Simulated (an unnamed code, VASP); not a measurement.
# Cross-check of Al2O3 (Corundum) between VASP and the unnamed code

Wanted: the spread between two codes on one cell, functional and k mesh. Of the first pair: The structure shown is the end of the unnamed-code relaxation below.

Program: the unnamed code. Level of theory: plane waves, with VASP 6.6.1 beside it; LDA. Results are calculated unless marked as measured.

## 1. The starting structure

The structure is trigonal, space group R-3c (No. 167). The conventional cell has a = 4.789 Å, b = 4.789 Å, c = 13.072 Å, α = 90.00°, β = 90.00°, γ = 120.00°. Nearest to O lie 4 Al at 1.87 to 1.98 Å. Nearest to Al lie 6 O at 1.87 to 1.98 Å. Farther neighbours and most contacts between anions are not listed.

## 2. The unnamed code: relaxation, LDA

The unnamed code runs on its PAW soft_1 files.

This run makes the geometry at which the two programs are then compared.

Input file input.yaml:

```yaml
crystal:
  lattice:
    - [2.394913832, 1.3827041456, 4.3552052317]
    - [-2.394913832, 1.3827041456, 4.3552052317]
    - [0.0, -2.7654082912, 4.3552052317]
  atoms:
    - { symbol: O, position: [0.5556130684, 0.9443869316, 0.25] }
    - { symbol: O, position: [0.25, 0.5556130684, 0.9443869316] }
    - { symbol: O, position: [0.9443869316, 0.25, 0.5556130684] }
    - { symbol: O, position: [0.4443869316, 0.0556130684, 0.75] }
    - { symbol: O, position: [0.75, 0.4443869316, 0.0556130684] }
    - { symbol: O, position: [0.0556130684, 0.75, 0.4443869316] }
    - { symbol: Al, position: [0.3520122138, 0.3520122138, 0.3520122138] }
    - { symbol: Al, position: [0.1479877862, 0.1479877862, 0.1479877862] }
    - { symbol: Al, position: [0.6479877862, 0.6479877862, 0.6479877862] }
    - { symbol: Al, position: [0.8520122138, 0.8520122138, 0.8520122138] }
kpoints:
  mp_grid: { grid: [6, 6, 6] }
hamiltonian:
  xc: lda
  pseudopotentials: { kind: paw, paw: { folder: soft_1 }, xc_functional: pbe }
scf:
  occupations: { method: fixed }
output:
  forces: true
  stress: true
  eigenvalues: true
relax:
  adjacent_minimum: "off"
  f_tol: 0.001
  max_steps: 60
  cell: { stress_tol: 0.01, fix: [volume] }
```

Started as:

```
> dft run input.yaml --threads 8 --pin off --max-ram 20480MiB --backend cpu --events-out ev --progress --plain --runs-dir out
```

Numbers of over 12 decimals in the logs are rounded to 6 here.

Log:

```text
Engine: dft, aarch64-unknown-linux-gnu
Pseudopotentials: kind: paw
Pseudopotential: O, paw, valence charge 6, recommended cutoff 420 eV (normal), soft_1/O.paw
Pseudopotential: Al, paw, valence charge 3, recommended cutoff 420 eV (normal), soft_1/Al.paw
Functional definition: SPW92
  exchange = slater_x
  correlation = pw_c
Crystal: 10 atoms, lattice volume = 86.532 Å³
Basis set: ecut = 420 eV, 1695 PW (Γ)
Bands: 34, of which v1, the nominal top of the filled ones, is band 24 counted from 1 (23 counted from 0)
Symmetry: 12 space group operations
Space group: R-3c (ITA 167), of the structure as read, at distance tolerance 4.4e-5 Å
k-points: 32 of 216
Non-local potential: O, projectors of the file, l = 0: 2, l = 1: 2, l = 2: 1
Non-local potential: Al, projectors of the file, l = 0: 2, l = 1: 2, l = 2: 1
PAW form: soft (Blöchl's): semilocal exchange-correlation on the pseudo side does not see the compensation charge
PAW frozen core: O, regenerated for the run's functional, and the local potential with it (the file was generated under x = pbe(κ = 0.804, μ = 0.219515), c = pbe(β = 0.066725))
PAW frozen core: Al, regenerated for the run's functional, and the local potential with it (the file was generated under x = pbe(κ = 0.804, μ = 0.219515), c = pbe(β = 0.066725))
PAW one-centre angular grid: O, 110 points (default); XC on 64 Gauss nodes
PAW one-centre angular grid: Al, 110 points (default); XC on 64 Gauss nodes
Initial density: superposition of atomic densities (chi_scale 0.1, normalization cell, long waves kept (reshape's long-wave potential 0.00 eV rms))
Initial wavefunctions: pseudopotential atomic-orbital guess
Functional: x = slater, c = lda
SCF iter   1: F=—  HF=-5403.255252 eV  |F-HF|=—  |Δ(HF+E_count)|=         —  Δρ=1.17e-1  dr2=1.11e1  ethr=3.10e-3  ⟨swp⟩=5.0  Hψ=4112  notcnv=0  defer=228
preconditioner: auto → Resta (q_TF=auto, 2.473 Å⁻¹)  ε∞=3.3  [insulator: Δε(μ)=7.012 eV  Ē_g=18.078 eV  n_scr=20 (ndim 8)  ℏωp=27.7 eV  f_vac=0.000  ε∞_Penn≈3.3]
SCF iter   2: F=—  HF=-5400.049698 eV  |F-HF|=—  |Δ(HF+E_count)|=    3.21e0  Δρ=4.08e-2  dr2=6.82e-1  ethr=3.10e-3  ⟨swp⟩=2.7  Hψ=2322  notcnv=0  defer=222
SCF iter   3: F=—  HF=-5399.853310 eV  |F-HF|=—  |Δ(HF+E_count)|=   1.96e-1  Δρ=1.99e-2  dr2=1.98e-1  ethr=1.42e-3  ⟨swp⟩=1.9  Hψ=1008  notcnv=0  defer=250
SCF iter   4: F=—  HF=-5399.791194 eV  |F-HF|=—  |Δ(HF+E_count)|=   6.21e-2  Δρ=1.26e-3  dr2=6.95e-4  ethr=4.13e-4  ⟨swp⟩=2.9  Hψ=1457  notcnv=0  defer=256
SCF iter   5: F=—  HF=-5399.791297 eV  |F-HF|=—  |Δ(HF+E_count)|=   1.03e-4  Δρ=1.24e-4  dr2=1.86e-5  ethr=1.45e-6  ⟨swp⟩=2.2  Hψ=1635  notcnv=0  defer=256
SCF iter   6: F=—  HF=-5399.791296 eV  |F-HF|=—  |Δ(HF+E_count)|=   6.21e-7  Δρ=3.29e-5  dr2=1.00e-6  ethr=3.87e-8  ⟨swp⟩=2.4  Hψ=1867  notcnv=0  defer=206
SCF iter   7: F=-5399.791296 eV  HF=-5399.791296 eV  |F-HF|=2.68e-9  |Δ(HF+E_count)|=   5.89e-8  Δρ=4.21e-6  dr2=1.16e-8  ethr=2.08e-10  ⟨swp⟩=13.5  Hψ=6757  notcnv=0
SCF 1 converged in 7 iterations: F = -5399.791296 eV  dr2 = 1.16e-8
  greatest PAW one-centre occupation: 0.851 electrons in one spin orbital (limit 2), on the O atom at site 5 (counted from 0), in its partial waves of l = 0
relax step   1: F+E_penalty+E_count = -5399.79129615 eV  Δ(F+E_penalty+E_count) = +0.000e0 eV  max|allowed force component| = 2.316e-2 eV/Å  Δτ_max = 0.0000 Å  P = -9.357 GPa  Ω = 86.532 Å³  fix = [volume]  reactions: volume -9.357 GPa  (7 SCF iters, dr2 threshold 1.00e-7 eV, accepted)
[...]
relax step   2: F+E_penalty+E_count = -5399.79140081 eV  Δ(F+E_penalty+E_count) = -1.047e-4 eV  max|allowed force component| = 2.393e-3 eV/Å  Δτ_max = 0.0009 Å  P = -9.333 GPa  Ω = 86.532 Å³  energy of the carried Pulay correction = +7.140e-15 eV  fix = [volume]  reactions: volume -9.333 GPa  (4 SCF iters, dr2 threshold 1.18e-7 eV, accepted)
[...]
relax step   3: F+E_penalty+E_count = -5399.79140934 eV  Δ(F+E_penalty+E_count) = -8.521e-6 eV  max|allowed force component| = 2.302e-3 eV/Å  Δτ_max = 0.0001 Å  P = -9.336 GPa  Ω = 86.532 Å³  energy of the carried Pulay correction = +1.628e-15 eV  fix = [volume]  reactions: volume -9.336 GPa  (3 SCF iters, dr2 threshold 2.20e-8 eV, accepted)
[...]
relax step   4: F+E_penalty+E_count = -5399.79141055 eV  Δ(F+E_penalty+E_count) = -1.211e-6 eV  max|allowed force component| = 7.868e-4 eV/Å  Δτ_max = 0.0001 Å  P = -9.336 GPa  Ω = 86.532 Å³  energy of the carried Pulay correction = +1.378e-15 eV  fix = [volume]  reactions: volume -9.336 GPa  (4 SCF iters, dr2 threshold 8.01e-10 eV, accepted)
[...]
relax step   5: F+E_penalty+E_count = -5399.79132778 eV  Δ(F+E_penalty+E_count) = +8.276e-5 eV  max|allowed force component| = 7.497e-4 eV/Å  Δτ_max = 0.0000 Å  P = -9.336 GPa  Ω = 86.532 Å³  fix = [volume]  reactions: volume -9.336 GPa  stress off target by 3.35e-3 GPa on what of the cell is left free  SCF on the basis re-selected at this cell (its energy is not comparable with the rows above)  (4 SCF iters)
basis re-selected at this cell: Δ(F+E_penalty+E_count) = +8.276e-5 eV, ΔP = -0.000 GPa vs the last step (what re-selecting the basis moved, of the pressure what is left beyond the Pulay correction that the steps carried, after the strain that the cell walked since its last selection, with what the two solves' SCF thresholds leave and, on support functions, any second-order correction that the steps lacked; it is no m [...]
SCF converged after 4 iterations
Free energy (F): -5399.791328 eV
Harris-Foulkes:  -5399.791328 eV  (|F-HF|=0.00e0)
Internal energy: -5399.791328 eV  (E = F + TS)
E sigma→0 (E₀):  -5399.791328 eV
Fermi energy:    7.104507 eV
--- Per-component energies (eV) ---
  E_band       = 42.210118
  E_kinetic    = 1130.078018
  E_local      = -1980.462387  (includes V_loc(G=0)·N_el)
  E_nonlocal   = 365.103761
  E_hartree    = 744.103860
  E_xc         = -582.248519
  E_vxc        = -674.636478  (∫ρ·V_xc dr)
  E_paw        = -2694.785241  (= ΣΔE_a)
  E_vpaw       = -286.085440  (= ΣTr[D̂ρ^β])
  E_aug_tail   = 0.004880  (compensation charges beyond the density's cutoff)
  E_ewald      = -2382.390096
  E_core_change = 0.804395  (= ΣΔE_core)
  E_smearing   = -0.000000  (= −TS)
  E_closure    = 0.000000  (closes the sum)
  Σ components = -5399.791328   (vs F -5399.791328, Δ=0.00e0)
--- Forces (eV/Å), atoms counted from 1 ---
  atom   1  O     -0.00074966     0.00000000     0.00000000
  atom   2  O      0.00037483    -0.00064922    -0.00000000
  atom   3  O      0.00037483     0.00064922     0.00000000
  atom   4  O      0.00074966    -0.00000000    -0.00000000
  atom   5  O     -0.00037483     0.00064922     0.00000000
  atom   6  O     -0.00037483    -0.00064922     0.00000000
  atom   7  Al    -0.00000000     0.00000000    -0.00022327
  atom   8  Al    -0.00000000    -0.00000000     0.00022327
  atom   9  Al     0.00000000     0.00000000     0.00022327
  atom  10  Al     0.00000000     0.00000000    -0.00022327
  max |Σ_I F_I| component: 2.95e-18 eV/Å
--- Stress (GPa, compression-positive) ---
       -9.334033      -0.000000       0.000000
       -0.000000      -9.334033      -0.000000
        0.000000      -0.000000      -9.339064
  P = ⅓ Tr σ = -9.3357 GPa (-93.357 kbar)
--- Band table (eV; the first three rows and the last of 32) ---
  k-point 0: bands = [... 20 lower, 6.6414, 7.0924, 7.0924, 7.1045, 13.0683, 15.9469, 17.4395, 18.3392, ... 6 higher]
  k-point 1: bands = [... 20 lower, 6.4478, 6.7835, 7.0541, 7.0651, 13.6914, 16.4389, 17.0585, 17.9146, ... 6 higher]
  k-point 2: bands = [... 20 lower, 6.2868, 6.5870, 6.9072, 6.9384, 14.9792, 16.5805, 16.8990, 17.2839, ... 6 higher]
  k-point 31: bands = [... 20 lower, 6.7634, 6.7634, 6.7634, 6.7634, 15.4837, 15.4837, 17.8336, 17.8336, ... 6 higher]
--- Relaxed structure (4 steps of the walk, 4 accepted, 1 SCFs on fresh bases) ---
  F+E_penalty+E_count = -5399.79132778 eV   max|allowed force component| = 7.497e-4 eV/Å   (the final SCF, on the basis selected at the relaxed cell)
  cell:  # Å, volume = 86.5325 Å³
    - [2.394374, 1.382392, 4.357171]
    - [-2.394374, 1.382392, 4.357171]
    - [0, -2.764784, 4.357171]
  atoms:
    - { symbol: O, position: [0.555406, 0.944594, 0.25] }
    - { symbol: O, position: [0.250000, 0.555406, 0.944594] }
    - { symbol: O, position: [0.944594, 0.25, 0.555406] }
    - { symbol: O, position: [0.444594, 0.055406, 0.75] }
    - { symbol: O, position: [0.75, 0.444594, 0.055406] }
    - { symbol: O, position: [0.055406, 0.750000, 0.444594] }
    - { symbol: Al, position: [0.352039, 0.352039, 0.352039] }
    - { symbol: Al, position: [0.147961, 0.147961, 0.147961] }
    - { symbol: Al, position: [0.647961, 0.647961, 0.647961] }
    - { symbol: Al, position: [0.852039, 0.852039, 0.852039] }
```

Wall time 7.2 s (8 threads of Arm Neoverse N1, shared host); peak memory 0.48 GiB.

## 3. VASP: single point, LDA, cell relaxed in part, pair 1

The same cell, functional (in two slightly different forms) and mesh now go to VASP, with its own data sets.

Lines of VASP's logs that name or quote its potential files are left out.

Input file INCAR:

```
SYSTEM = Al2O3
PREC = Accurate
ENCUT = 600
EDIFF = 1E-06
NELM = 120
ISMEAR = 0
SIGMA = 0.01
LREAL = .FALSE.
ALGO = Normal
GGA = PW92
NBANDS = 34
LORBIT = 11
LWAVE = .FALSE.
LCHARG = .FALSE.
ISIF = 2
LASPH = .TRUE.
GGA_COMPAT = .FALSE.
EFERMI = MIDGAP
KPAR = 2
```

Input file POSCAR:

```
Al2O3
1.0
    2.3943735115      1.3823921914      4.3571710673
   -2.3943735115      1.3823921914      4.3571710673
    0.0000000000     -2.7647843828      4.3571710673
O Al
6 4
Direct
    0.5554056469      0.9445943531      0.2500000000
    0.2500000000      0.5554056469      0.9445943531
    0.9445943531      0.2500000000      0.5554056469
    0.4445943531      0.0554056469      0.7500000000
    0.7500000000      0.4445943531      0.0554056469
    0.0554056469      0.7500000000      0.4445943531
    0.3520388476      0.3520388476      0.3520388476
    0.1479611524      0.1479611524      0.1479611524
    0.6479611524      0.6479611524      0.6479611524
    0.8520388476      0.8520388476      0.8520388476
```

Input file KPOINTS:

```
Automatic mesh
0
Gamma
6 6 6
0 0 0
```

Potentials, in the order of the species: O and Al (LDA family, release 64).

Started as:

```
> mpirun -np 2 vasp_std
```

Log:

```text
[banner, memory and clock lines left out]
running    2 mpi-ranks, on    1 nodes
 distrk:  each k-point on    1 cores,    2 groups
 distr:  one band on    1 cores,    1 groups

 POSCAR found type information on POSCAR O Al
 POSCAR found :  2 types and      10 ions
|                                                                             |
|               ----> ADVICE to this user running VASP <----                  |
|                                                                             |
|     You enforced a specific xc type in the INCAR file but a different       |
|     [... a line on the potential file left out ...]
|     I HOPE YOU KNOW WHAT YOU ARE DOING!                                     |
|                                                                             |

 LDA part: xc-table for (Slater(with rela. corr.)+PW92), standard interpolation
 POSCAR, INCAR and KPOINTS ok, starting setup
 FFT: planning ... GRIDC
 FFT: planning ... GRID_SOFT
 FFT: planning ... GRID
 WAVECAR not read
 entering main loop
       N       E                     dE             d eps       ncg     rms          rms(c)
DAV:   1     0.240447011476E+03    0.24045E+03   -0.27713E+04  2176   0.151E+03
DAV:   2    -0.773738508836E+02   -0.31782E+03   -0.30693E+03  2786   0.303E+02
DAV:   3    -0.913574120025E+02   -0.13984E+02   -0.13934E+02  2798   0.648E+01
DAV:   4    -0.914685406197E+02   -0.11113E+00   -0.11106E+00  2712   0.661E+00
DAV:   5    -0.914696239934E+02   -0.10834E-02   -0.10831E-02  2756   0.657E-01    0.174E+01
DAV:   6    -0.832914524379E+02    0.81782E+01   -0.30329E+01  2636   0.292E+01    0.624E+00
DAV:   7    -0.831968226130E+02    0.94630E-01   -0.92881E-01  2638   0.469E+00    0.319E+00
DAV:   8    -0.831149367745E+02    0.81886E-01   -0.85617E-02  2740   0.219E+00    0.739E-01
DAV:   9    -0.831077048171E+02    0.72320E-02   -0.14547E-02  2800   0.628E-01    0.268E-01
DAV:  10    -0.831077748545E+02   -0.70037E-04   -0.52819E-04  2584   0.145E-01    0.657E-02
DAV:  11    -0.831077518130E+02    0.23041E-04   -0.14805E-04  2728   0.714E-02    0.259E-02
DAV:  12    -0.831077520943E+02   -0.28130E-06   -0.43858E-06  2676   0.142E-02
   1 F= -.83107752E+02 E0= -.83107752E+02  d E =0.000000E+00
```

Parts of OUTCAR (step 3):

```text
ion  position               nearest neighbor table
   1  0.555  0.945  0.250-   9 1.87  10 1.87   7 1.98   8 1.98
   2  0.250  0.555  0.945-   9 1.87  10 1.87   7 1.98   8 1.98
   3  0.945  0.250  0.555-  10 1.87   9 1.87   7 1.98   8 1.98
   4  0.445  0.055  0.750-   7 1.87   8 1.87   9 1.98  10 1.98
   5  0.750  0.445  0.055-   7 1.87   8 1.87   9 1.98  10 1.98
   6  0.055  0.750  0.445-   8 1.87   7 1.87   9 1.98  10 1.98
   7  0.352  0.352  0.352-   5 1.87   4 1.87   6 1.87   3 1.98   2 1.98   1 1.98   8 2.67   9 2.81
                             9 2.81   9 2.81   8 3.24   8 3.24   8 3.24
   8  0.148  0.148  0.148-   6 1.87   4 1.87   5 1.87   3 1.98   2 1.98   1 1.98   7 2.67  10 2.81
                            10 2.81  10 2.81   7 3.24   7 3.24   7 3.24
   9  0.648  0.648  0.648-   2 1.87   1 1.87   3 1.87   5 1.98   6 1.98   4 1.98  10 2.67   7 2.81
                             7 2.81   7 2.81  10 3.24  10 3.24  10 3.24
  10  0.852  0.852  0.852-   3 1.87   1 1.87   2 1.87   5 1.98   6 1.98   4 1.98   9 2.67   8 2.81
                             8 2.81   8 2.81   9 3.24   9 3.24   9 3.24

  LATTYP: Found a trigonal (rhomboedric) cell.
 ALAT       =     5.1603267719
 COS(alpha) =     0.5694145138

 Subroutine GETGRP returns: Found 12 space group operations
 (whereof  6 operations were pure point group operations)

The static configuration has the point symmetry S_6 .
 The point group associated with its full space group is D_3d.

 Found     32 irreducible k-points:

   k-points           NKPTS =     32   k-points in BZ     NKDIM =     32   number of bands    NBANDS=     34

   dimension x,y,z NGX =    42 NGY =   42 NGZ =   42
   dimension x,y,z NGXF=    84 NGYF=   84 NGZF=   84

   ENCUT  =  600.0 eV  44.10 Ry    6.64 a.u.  10.31 10.31 10.31*2*pi/ulx,y,z

   NELECT =      48.0000    total number of electrons

 k-points in reciprocal lattice and weights: Automatic mesh
   0.00000000  0.00000000  0.00000000       0.005
   0.16666667  0.00000000 -0.00000000       0.028
   0.33333333  0.00000000 -0.00000000       0.028
   0.50000000  0.00000000 -0.00000000       0.014
   0.16666667  0.16666667 -0.00000000       0.028
   0.33333333  0.16666667  0.00000000       0.056
   0.50000000  0.16666667 -0.00000000       0.056
  -0.33333333  0.16666667  0.00000000       0.056
  -0.16666667  0.16666667  0.00000000       0.028
[...]
-0.33333333  0.50000000  0.33333333       0.028
   0.50000000  0.50000000  0.50000000       0.005

 average (electrostatic) potential at core
       1 -68.4263       2 -68.4263       3 -68.4263       4 -68.4263       5 -68.4263
       6 -68.4263       7 -69.9883       8 -69.9883       9 -69.9883      10 -69.9883

 E-fermi :   8.5880

 k-point     1 :       0.0000    0.0000    0.0000
  band No.  band energies     occupation
    ...
     20       5.1386      2.00000
     21       5.1386      2.00000
     22       5.5884      2.00000
     23       5.5884      2.00000
     24       5.6008      2.00000
     25      11.5751      0.00000
     26      14.4234      0.00000
     27      15.9189      0.00000
     28      16.8173      0.00000
     29      16.8173      0.00000
    ...

 k-point     2 :       0.1667    0.0000   -0.0000
  band No.  band energies     occupation
    ...
     20       4.7597      2.00000
     21       4.9435      2.00000
     22       5.2807      2.00000
     23       5.5505      2.00000
     24       5.5616      2.00000
     25      12.1979      0.00000
     26      14.9187      0.00000
     27      15.5369      0.00000
     28      16.4080      0.00000
     29      16.5362      0.00000
    ...

 k-point     3 :       0.3333    0.0000   -0.0000
  band No.  band energies     occupation
    ...
     20       4.2754      2.00000
     21       4.7818      2.00000
     22       5.0839      2.00000
     23       5.4038      2.00000
     24       5.4353      2.00000
     25      13.4849      0.00000
     26      15.0589      0.00000
     27      15.3845      0.00000
     28      15.7796      0.00000
     29      16.1927      0.00000
    ...

  Total       -4.9594726     -4.9594726     -5.0364176      0.0000000     -0.0000000      0.0000000
  in kB      -91.8262922    -91.8262922    -93.2509532      0.0000000     -0.0000000      0.0000000
  external PRESSURE =     -92.3011792 kB  Pullay stress =       0.0000000 kB

  energy-cutoff  :      600.00
  volume of cell :       86.53
      direct lattice vectors                 reciprocal lattice vectors
     2.394373511  1.382392191  4.357171067     0.208822891  0.120563953  0.076502237
    -2.394373511  1.382392191  4.357171067    -0.208822891  0.120563953  0.076502237
     0.000000000 -2.764784383  4.357171067     0.000000000 -0.241127905  0.076502237

 POSITION                                       TOTAL-FORCE (eV/Angst)
 -----------------------------------------------------------------------------------
     -0.93186      1.38239      7.62505        -0.008176      0.000000      0.000000
     -0.73126     -1.49821      7.62505         0.004088     -0.007080      0.000000
      1.66312      0.11582      7.62505         0.004088      0.007080      0.000000
      0.93186     -1.38239      5.44646         0.008176      0.000000     -0.000000
      0.73126      1.49821      5.44646        -0.004088      0.007080      0.000000
     -1.66312     -0.11582      5.44646        -0.004088     -0.007080      0.000000
      0.00000      0.00000      4.60168         0.000000      0.000000     -0.003142
      0.00000      0.00000      1.93408         0.000000      0.000000      0.003142
      0.00000      0.00000      8.46983         0.000000      0.000000      0.003142
      0.00000      0.00000     11.13744         0.000000      0.000000     -0.003142
 -----------------------------------------------------------------------------------
    total drift:                               -0.000000      0.000000     -0.000000

  FREE ENERGIE OF THE ION-ELECTRON SYSTEM (eV)
  ---------------------------------------------------
  free  energy   TOTEN  =       -83.1077520943 eV

  energy  without entropy=      -83.1077520943  energy(sigma->0) =      -83.10775209

 total charge
# of ion       s       p       d       tot
------------------------------------------
    1        1.532   3.614   0.000   5.147
    2        1.532   3.614   0.000   5.147
    3        1.532   3.614   0.000   5.147
    4        1.532   3.614   0.000   5.147
    5        1.532   3.614   0.000   5.147
    6        1.532   3.614   0.000   5.147
    7        0.315   0.404   0.000   0.719
    8        0.315   0.404   0.000   0.719
    9        0.315   0.404   0.000   0.719
   10        0.315   0.404   0.000   0.719
--------------------------------------------------
tot         10.452  23.301   0.000  33.753

[... 3 further parts left out ...]
```

The run ends at a pressure of -9.23 GPa, with forces up to 0.0082 eV/Å.

## 4. Comparison

Known differences besides the potentials themselves: fixed occupations in the unnamed code, narrow Gaussian smearing in VASP; the cutoff is 420 eV in the unnamed code and 600 eV in VASP; VASP's log shows a relativistic correction to its local exchange, the unnamed code's none; the unnamed code's pressure holds a Pulay correction, VASP's none. Total energies have different zeros and are not compared.

Compared:

```
              quantity  unnamed  VASP  difference
        pressure (GPa)   -9.34  -9.23       -0.11
gap on the k mesh (eV)   5.964  5.974      -0.011
```

The largest component of a force difference here is 7 meV/Å. A gap on the mesh is an upper bound, since the band edges may lie between its points.

(Part 1 of 2 ends here.)

[Lines on the potential files, build, host, timing and source positions are cut from VASP's logs without a mark.]

[Logs are printed without paths, hosts, clocks, repeated set-up lines and the standing remarks that a program may print on its own settings, such as how far it seeks lower states.]

[Hosts, paths, dates, database ids (printed as entryN), source tags and the programs' standing remarks are cut or masked in the printed files.]

[VASP runs that did not converge can be left out without a line of their own.]
